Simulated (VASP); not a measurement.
# TaSnO3 (Pm-3m) in VASP: further runs

TaSnO3 is run at these levels: BLYP, LDA; tasks: single point.

Program: VASP 6.6.1. These are calculated values, not measurements. Logs are shortened: lines on timing, memory, paths and dates and some standing lists are left out, and cuts for length are marked.

### Step 1. The cell of the first run

The structure is cubic, space group Pm-3m (No. 221). Conventional cell: a = 3.880 Å, b = 3.880 Å, c = 3.880 Å, α = 90.00°, β = 90.00°, γ = 90.00°. Ta (site symmetry m-3m) has 6 O at 1.94 Å within 2.6 Å. Sn (site symmetry m-3m) has 12 O at 2.74 Å and 8 Ta at 3.36 Å within 3.6 Å. O (site symmetry 4/mmm) has 2 Ta at 1.94 Å within 2.6 Å.

### Step 2. Single point, BLYP

Contents of INCAR:

```
PREC = Accurate
ENCUT = 600
EDIFF = 1E-6
ISMEAR = 1
SIGMA = 0.1
LREAL = F
LASPH = T
NELM = 120
ALGO = Normal
ISIF = 2
LWAVE = F
LCHARG = F
GGA = B5
ALDAX = 1.0
AGGAX = 1.0
AGGAC = 1.0
ALDAC = 0.0
NBANDS = 30
GGA_COMPAT = F
```

Contents of KPOINTS:

```
regular mesh
0
Gamma
  6 6 6
```

Contents of POSCAR:

```
TaSnO3
1.0
    3.8800000000      0.0000000000      0.0000000000
    0.0000000000      3.8800000000      0.0000000000
    0.0000000000      0.0000000000      3.8800000000
Ta Sn O
1 1 3
Direct
    0.5000000000      0.5000000000      0.5000000000
    0.0000000000      0.0000000000      0.0000000000
    0.0000000000      0.5000000000      0.5000000000
    0.5000000000      0.0000000000      0.5000000000
    0.5000000000      0.5000000000      0.0000000000
```

Potentials or basis: VASP PAW PBE potentials, release 64 (Ta_pv, Sn_d, O).

On the command line:

```sh
$ cat potpaw_PBE.64/Ta_pv/POTCAR potpaw_PBE.64/Sn_d/POTCAR potpaw_PBE.64/O/POTCAR > POTCAR
$ mpirun -np 1 vasp_std > vasp.out
```

OUTCAR:

```text
PREC = Accurate
   ENCUT = 600
   EDIFF = 1E-6
   ISMEAR = 1
   LREAL = F
   LASPH = T
   NELM = 120
   ISIF = 2
   GGA = B5

 ion  position               nearest neighbor table
   1  0.500  0.500  0.500-   3 1.94   4 1.94   5 1.94   5 1.94   4 1.94   3 1.94   2 3.36   2 3.36
                             2 3.36   2 3.36   2 3.36   2 3.36   2 3.36   2 3.36
   2  0.000  0.000  0.000-   3 2.74   4 2.74   5 2.74   3 2.74   4 2.74   3 2.74   5 2.74   3 2.74
                             4 2.74   5 2.74   4 2.74   5 2.74   1 3.36   1 3.36   1 3.36   1 3.36
   3  0.000  0.500  0.500-   1 1.94   1 1.94   2 2.74   2 2.74   2 2.74   2 2.74
   4  0.500  0.000  0.500-   1 1.94   1 1.94   2 2.74   2 2.74   2 2.74   2 2.74
   5  0.500  0.500  0.000-   1 1.94   1 1.94   2 2.74   2 2.74   2 2.74   2 2.74

  LATTYP: Found a simple cubic cell.
 ALAT       =     3.8800000000

  Lattice vectors:

 A1 = (   3.8800000000,   0.0000000000,   0.0000000000)
 A2 = (   0.0000000000,   3.8800000000,   0.0000000000)
 A3 = (   0.0000000000,   0.0000000000,   3.8800000000)

Analysis of symmetry for initial positions (statically):
=====================================================================
 Subroutine PRICEL returns:
 Original cell was already a primitive cell.

 Routine SETGRP: Setting up the symmetry group for a
 simple cubic supercell.

 Subroutine GETGRP returns: Found 48 space group operations
 (whereof 48 operations were pure point group operations)
 out of a pool of 48 trial point group operations.

The static configuration has the point symmetry O_h .

Analysis of symmetry for dynamics (positions and initial velocities):
=====================================================================
 Subroutine PRICEL returns:
 Original cell was already a primitive cell.

 Routine SETGRP: Setting up the symmetry group for a
 simple cubic supercell.

 Subroutine GETGRP returns: Found 48 space group operations
 (whereof 48 operations were pure point group operations)
 out of a pool of 48 trial point group operations.

The dynamic configuration has the point symmetry O_h .

 Subroutine INISYM returns: Found 48 space group operations
 (whereof 48 operations are pure point group operations),
 and found     1 'primitive' translations

----------------------------------------------------------------------------------------

                                     Primitive cell

  volume of cell :      58.4111

  direct lattice vectors                    reciprocal lattice vectors
     3.880000000  0.000000000  0.000000000     0.257731959  0.000000000  0.000000000
     0.000000000  3.880000000  0.000000000     0.000000000  0.257731959  0.000000000
     0.000000000  0.000000000  3.880000000     0.000000000  0.000000000  0.257731959

  length of vectors
     3.880000000  3.880000000  3.880000000     0.257731959  0.257731959  0.257731959

  position of ions in fractional coordinates (direct lattice)
     0.500000000  0.500000000  0.500000000
     0.000000000  0.000000000  0.000000000
     0.000000000  0.500000000  0.500000000
     0.500000000  0.000000000  0.500000000
     0.500000000  0.500000000  0.000000000

  ion indices of the primitive-cell ions
   primitive index   ion index
                 1           1
                 2           2
                 3           3
                 4           4
                 5           5

----------------------------------------------------------------------------------------

 KPOINTS: regular mesh

Automatic generation of k-mesh.
 Grid dimensions read from file:
 generate k-points for:    6    6    6

 Generating k-lattice:

  Cartesian coordinates                     Fractional coordinates (reciprocal lattice)
     0.042955326  0.000000000  0.000000000     0.166666667  0.000000000  0.000000000
     0.000000000  0.042955326  0.000000000     0.000000000  0.166666667  0.000000000
     0.000000000  0.000000000  0.042955326     0.000000000  0.000000000  0.166666667

  Length of vectors
     0.042955326  0.042955326  0.042955326

  Shift w.r.t. Gamma in fractional coordinates (k-lattice)
     0.000000000  0.000000000  0.000000000

 Subroutine IBZKPT returns following result:
 ===========================================

 Found     20 irreducible k-points:

 Following reciprocal coordinates:
            Coordinates               Weight
  0.000000  0.000000  0.000000      1.000000
  0.166667  0.000000  0.000000      6.000000
  0.333333  0.000000  0.000000      6.000000
  0.500000  0.000000  0.000000      3.000000
  0.166667  0.166667  0.000000     12.000000
  0.333333  0.166667  0.000000     24.000000
[... 12 lines left out ...]
  0.500000  0.500000  0.333333      6.000000
  0.500000  0.500000  0.500000      1.000000
   k-points           NKPTS =     20   k-points in BZ     NKDIM =     20   number of bands    NBANDS=     30
   number of dos      NEDOS =    301   number of ions     NIONS =      5
   total plane-waves  NPLWV =  32768
   dimension x,y,z NGX =    32 NGY =   32 NGZ =   32
   dimension x,y,z NGXF=    64 NGYF=   64 NGZF=   64
   ions per type =               1   1   3
   NGX,Y,Z   is equivalent  to a cutoff of  13.71, 13.71, 13.71 a.u.
   NGXF,Y,Z  is equivalent  to a cutoff of  27.42, 27.42, 27.42 a.u.
 SYSTEM =  unknown system
   PREC   = accura    normal or accurate (medium, high low for compatibility)
   ISTART =      0    job   : 0-new  1-cont  2-samecut
   ICHARG =      2    charge: 1-file 2-atom 10-const
   ISPIN  =      1    spin polarized calculation?
   LNONCOLLINEAR =      F non collinear calculations
   LSORBIT =      F    spin-orbit coupling
   LASPH  =      T    aspherical Exc in radial PAW
   ENCUT  =  600.0 eV  44.10 Ry    6.64 a.u.   7.75  7.75  7.75*2*pi/ulx,y,z
   NELM   =    120;   NELMIN=  2; NELMDL= -5     # of ELM steps
   EDIFF  = 0.1E-05   stopping-criterion for ELM
   LREAL  =      F    real-space projection
   EDIFFG = 0.1E-04   stopping-criterion for IOM
   NSW    =      0    number of steps for IOM
   IBRION =     -1    ionic relax: 0-MD 1-quasi-New 2-CG
   NFREE  =      0    steps in history (QN), initial steepest desc. (CG)
   ISIF   =      2    stress and relaxation
   ISYM   =      2    0-nonsym 1-usesym 2-fastsym
   POTIM  = 0.5000    time-step for ionic-motion
   TEBEG  =    0.0;   TEEND  =   0.0 temperature during run
   PSTRESS=    0.0 pullay stress
   NELECT =      43.0000    total number of electrons
   NUPDOWN=      -1.0000    fix difference up-down
   EMIN   =  10.00;   EMAX   =-10.00  energy-range for DOS
   EFERMI =   0.00;   METHOD = LEGACY
   ISMEAR =     1;   SIGMA  =   0.10  broadening in eV -4-tet -1-fermi 0-gaus
   EFERMI_NEDOS =   21; number of points for ismear=-14 and -15
   IALGO  =     38    algorithm
   IMIX   =      4    mixing-type and parameters
     AMIX     =   0.40;   BMIX     =  1.00
     AMIX_MAG =   1.60;   BMIX_MAG =  1.00
  volume/ion in A,a.u.               =      11.68        78.84
  Fermi-wavevector in a.u.,A,eV,Ry     =   1.478198  2.793389 29.729670  2.185069
  Thomas-Fermi vector in A             =   2.592509
   LORBIT       =      0    0 simple, 1 ext, 2 COOP (PROOUT), +10 PAW based schemes
   GGA     = B5    functional components
   LHFCALC =     F    Hartree Fock is set to
   AEXX    =    0.0000 exact exchange contribution
   IVDW    =     0    specifies the selected vdW correction
   LEPSILON=     F    determine dielectric tensor
   LRPA    =     F    only Hartree local field effects (RPA)
 non-spin polarized calculation
 Methfessel and Paxton  Order N= 1 SIGMA  =   0.10
  energy-cutoff  :      600.00
  volume of cell :       58.41
 maximum number of plane-waves:      1980
 NGX is ok and might be reduce to    32
   NGX = 15   NGY = 15   NGZ = 15

 number of electron      42.9999984 magnetization

 Free energy of the ion-electron system (eV)
  ---------------------------------------------------
  ext. energy  EPLUGINS =         0.00000000
  ---------------------------------------------------
  free energy    TOTEN  =       -36.48055284 eV

  energy without entropy =      -36.47601276  energy(sigma->0) =      -36.47903948

 E-fermi :  10.0146     XC(G=0): -11.4565

 val. band max:       10.0126160931   @ k =   0.3333   0.1667   0.0000
 cond. band min:      10.0394788304   @ k =   0.5000   0.1667   0.0000
 fundamental gap:      0.0268627373
 Fermi energy:        10.0145809046

 k-point     1 :       0.0000    0.0000    0.0000
  band No.  band energies     occupation
      1     -26.3696      2.00000
      2     -26.3696      2.00000
      3     -26.3696      2.00000
      4     -13.3803      2.00000
      5     -13.3803      2.00000
      6     -13.3034      2.00000
[... 22 lines left out ...]
     29      14.6995      0.00000
     30      16.1662      0.00000

 k-point     2 :       0.1667    0.0000    0.0000
  band No.  band energies     occupation
      1     -26.4116      2.00000
      2     -26.3680      2.00000
      3     -26.3680      2.00000
      4     -13.3695      2.00000
      5     -13.3636      2.00000
      6     -13.3071      2.00000
[... 22 lines left out ...]
     29      15.7674      0.00000
     30      16.5875      0.00000

 k-point     3 :       0.3333    0.0000    0.0000
  band No.  band energies     occupation
      1     -26.4937      2.00000
      2     -26.3649      2.00000
      3     -26.3649      2.00000
      4     -13.3477      2.00000
      5     -13.3315      2.00000
      6     -13.3144      2.00000
[... 22 lines left out ...]
     29      17.0927      0.00000
     30      17.5812      0.00000

 k-point     4 :       0.5000    0.0000    0.0000
  band No.  band energies     occupation
      1     -26.5339      2.00000
      2     -26.3634      2.00000
      3     -26.3634      2.00000
      4     -13.3366      2.00000
      5     -13.3180      2.00000
      6     -13.3180      2.00000
[... 484 lines left out ...]
     29      19.4524      0.00000
     30      19.5867      0.00000

 k-point    19 :       0.5000    0.5000    0.3333
  band No.  band energies     occupation
      1     -26.5206      2.00000
      2     -26.5206      2.00000
      3     -26.4792      2.00000
      4     -13.3817      2.00000
      5     -13.3579      2.00000
      6     -13.3579      2.00000
[... 22 lines left out ...]
     29      18.9797      0.00000
     30      18.9797      0.00000

 k-point    20 :       0.5000    0.5000    0.5000
  band No.  band energies     occupation
      1     -26.5188      2.00000
      2     -26.5188      2.00000
      3     -26.5188      2.00000
      4     -13.3702      2.00000
      5     -13.3702      2.00000
      6     -13.3702      2.00000
[... 22 lines left out ...]
     29      17.7511      0.00000
     30      17.7511      0.00000

------------------------ aborting loop because EDIFF is reached ----------------------------------------

  FORCE on cell =-STRESS in cart. coord.  units (eV):
  Direction    XX          YY          ZZ          XY          YZ          ZX
  --------------------------------------------------------------------------------------
  -------------------------------------------------------------------------------------
  Total       16.9764582     16.9764582     16.9764582      0.0000000     -0.0000000      0.0000000
  in kB      465.6530953    465.6530953    465.6530953      0.0000000     -0.0000000      0.0000000
  external PRESSURE =     465.6530953 kB  Pullay stress =       0.0000000 kB

 VOLUME and BASIS-vectors are now :
 -----------------------------------------------------------------------------
  energy-cutoff  :      600.00
  volume of cell :       58.41
      direct lattice vectors                 reciprocal lattice vectors
     3.880000000  0.000000000  0.000000000     0.257731959  0.000000000  0.000000000
     0.000000000  3.880000000  0.000000000     0.000000000  0.257731959  0.000000000
     0.000000000  0.000000000  3.880000000     0.000000000  0.000000000  0.257731959

 POSITION                                       TOTAL-FORCE (eV/Angst)
 -----------------------------------------------------------------------------------
      1.94000      1.94000      1.94000         0.000000      0.000000      0.000000
      0.00000      0.00000      0.00000         0.000000      0.000000      0.000000
      0.00000      1.94000      1.94000         0.000000      0.000000      0.000000
      1.94000      0.00000      1.94000         0.000000      0.000000      0.000000
      1.94000      1.94000      0.00000         0.000000      0.000000      0.000000
 -----------------------------------------------------------------------------------
    total drift:                                0.000000     -0.000000     -0.000000

  FREE ENERGIE OF THE ION-ELECTRON SYSTEM (eV)
  ---------------------------------------------------
  free  energy   TOTEN  =       -36.4805528372 eV

  energy  without entropy=      -36.4760127579  energy(sigma->0) =      -36.47903948
```

Wall time 89 s (1 thread of Intel Xeon 8481C, shared host); peak memory 0.2 GiB.

Results:

```yaml
Free_energy: -36.4806 eV
Pressure: 46.6 GPa
Band_gap_on_the_k_mesh: zero (an odd number of electrons rules out a gap without spin polarisation)
```

Caveat: the cell stands under pressure; the PAW data sets were made with another functional, which shifts forces and pressure a little; spin-orbit coupling is left out, which moves the levels of the heavy elements; an odd number of electrons without spin polarisation forces a metal; a magnetic or distorted state may lie lower.

### Step 3. Single point, LDA

Contents of INCAR:

```
SYSTEM = TaSnO3
PREC = Accurate
ENCUT = 600
EDIFF = 1E-6
ISMEAR = 1
SIGMA = 0.1
LREAL = .FALSE.
LASPH = .TRUE.
NELM = 120
ALGO = Normal
ISIF = 2
LWAVE = .FALSE.
LCHARG = .FALSE.
GGA = CA
NBANDS = 30
GGA_COMPAT = .FALSE.
```

Contents of KPOINTS:

```
Automatic mesh
0
G
  6 6 6
  0 0 0
```

POSCAR is that of step 2.

Potentials or basis: VASP PAW LDA potentials, release 64 (Ta_pv, Sn_d, O).

On the command line:

```sh
$ cat potpaw_LDA.64/Ta_pv/POTCAR potpaw_LDA.64/Sn_d/POTCAR potpaw_LDA.64/O/POTCAR > POTCAR
$ mpirun -np 1 vasp_std > vasp.out
```

Run time: 27 s. Hardware: 1 thread of Intel Xeon (Emerald Rapids), shared host; peak memory 0.18 GiB.

It converged, with:

| Quantity | Value |
| --- | --- |
| Free energy | -44.1904 eV |
| Pressure | 24.8 GPa |
| Band gap on the k mesh | zero (an odd number of electrons rules out a gap without spin polarisation) |

Levels at points of the mesh, in eV from the Fermi level:
| k point | band 18 | band 19 | band 20 | band 21 | band 22 | band 23 | band 24 | band 25 |
| --- | --- | --- | --- | --- | --- | --- | --- | --- |
| (0.00, 0.00, 0.00) | -5.27 | -4.49 | -4.49 | -4.49 | -0.88 | -0.88 | -0.88 | 3.92 |
| (0.50, 0.00, 0.00) | -5.67 | -4.56 | -4.56 | -2.65 | -0.78 | -0.78 | 1.82 | 1.82 |
| (0.50, 0.50, 0.00) | -6.87 | -5.09 | -4.00 | -3.97 | 1.16 | 1.56 | 1.56 | 2.31 |
| (0.50, 0.50, 0.50) | -7.23 | -4.01 | -4.01 | -4.01 | 2.73 | 2.73 | 2.73 | 4.18 |

Caveat: the cell stands under pressure; spin-orbit coupling is left out, which moves the levels of the heavy elements; an odd number of electrons without spin polarisation forces a metal; a magnetic or distorted state may lie lower.

The gap in the log of VASP goes by the Fermi energy; the results here count the filled bands.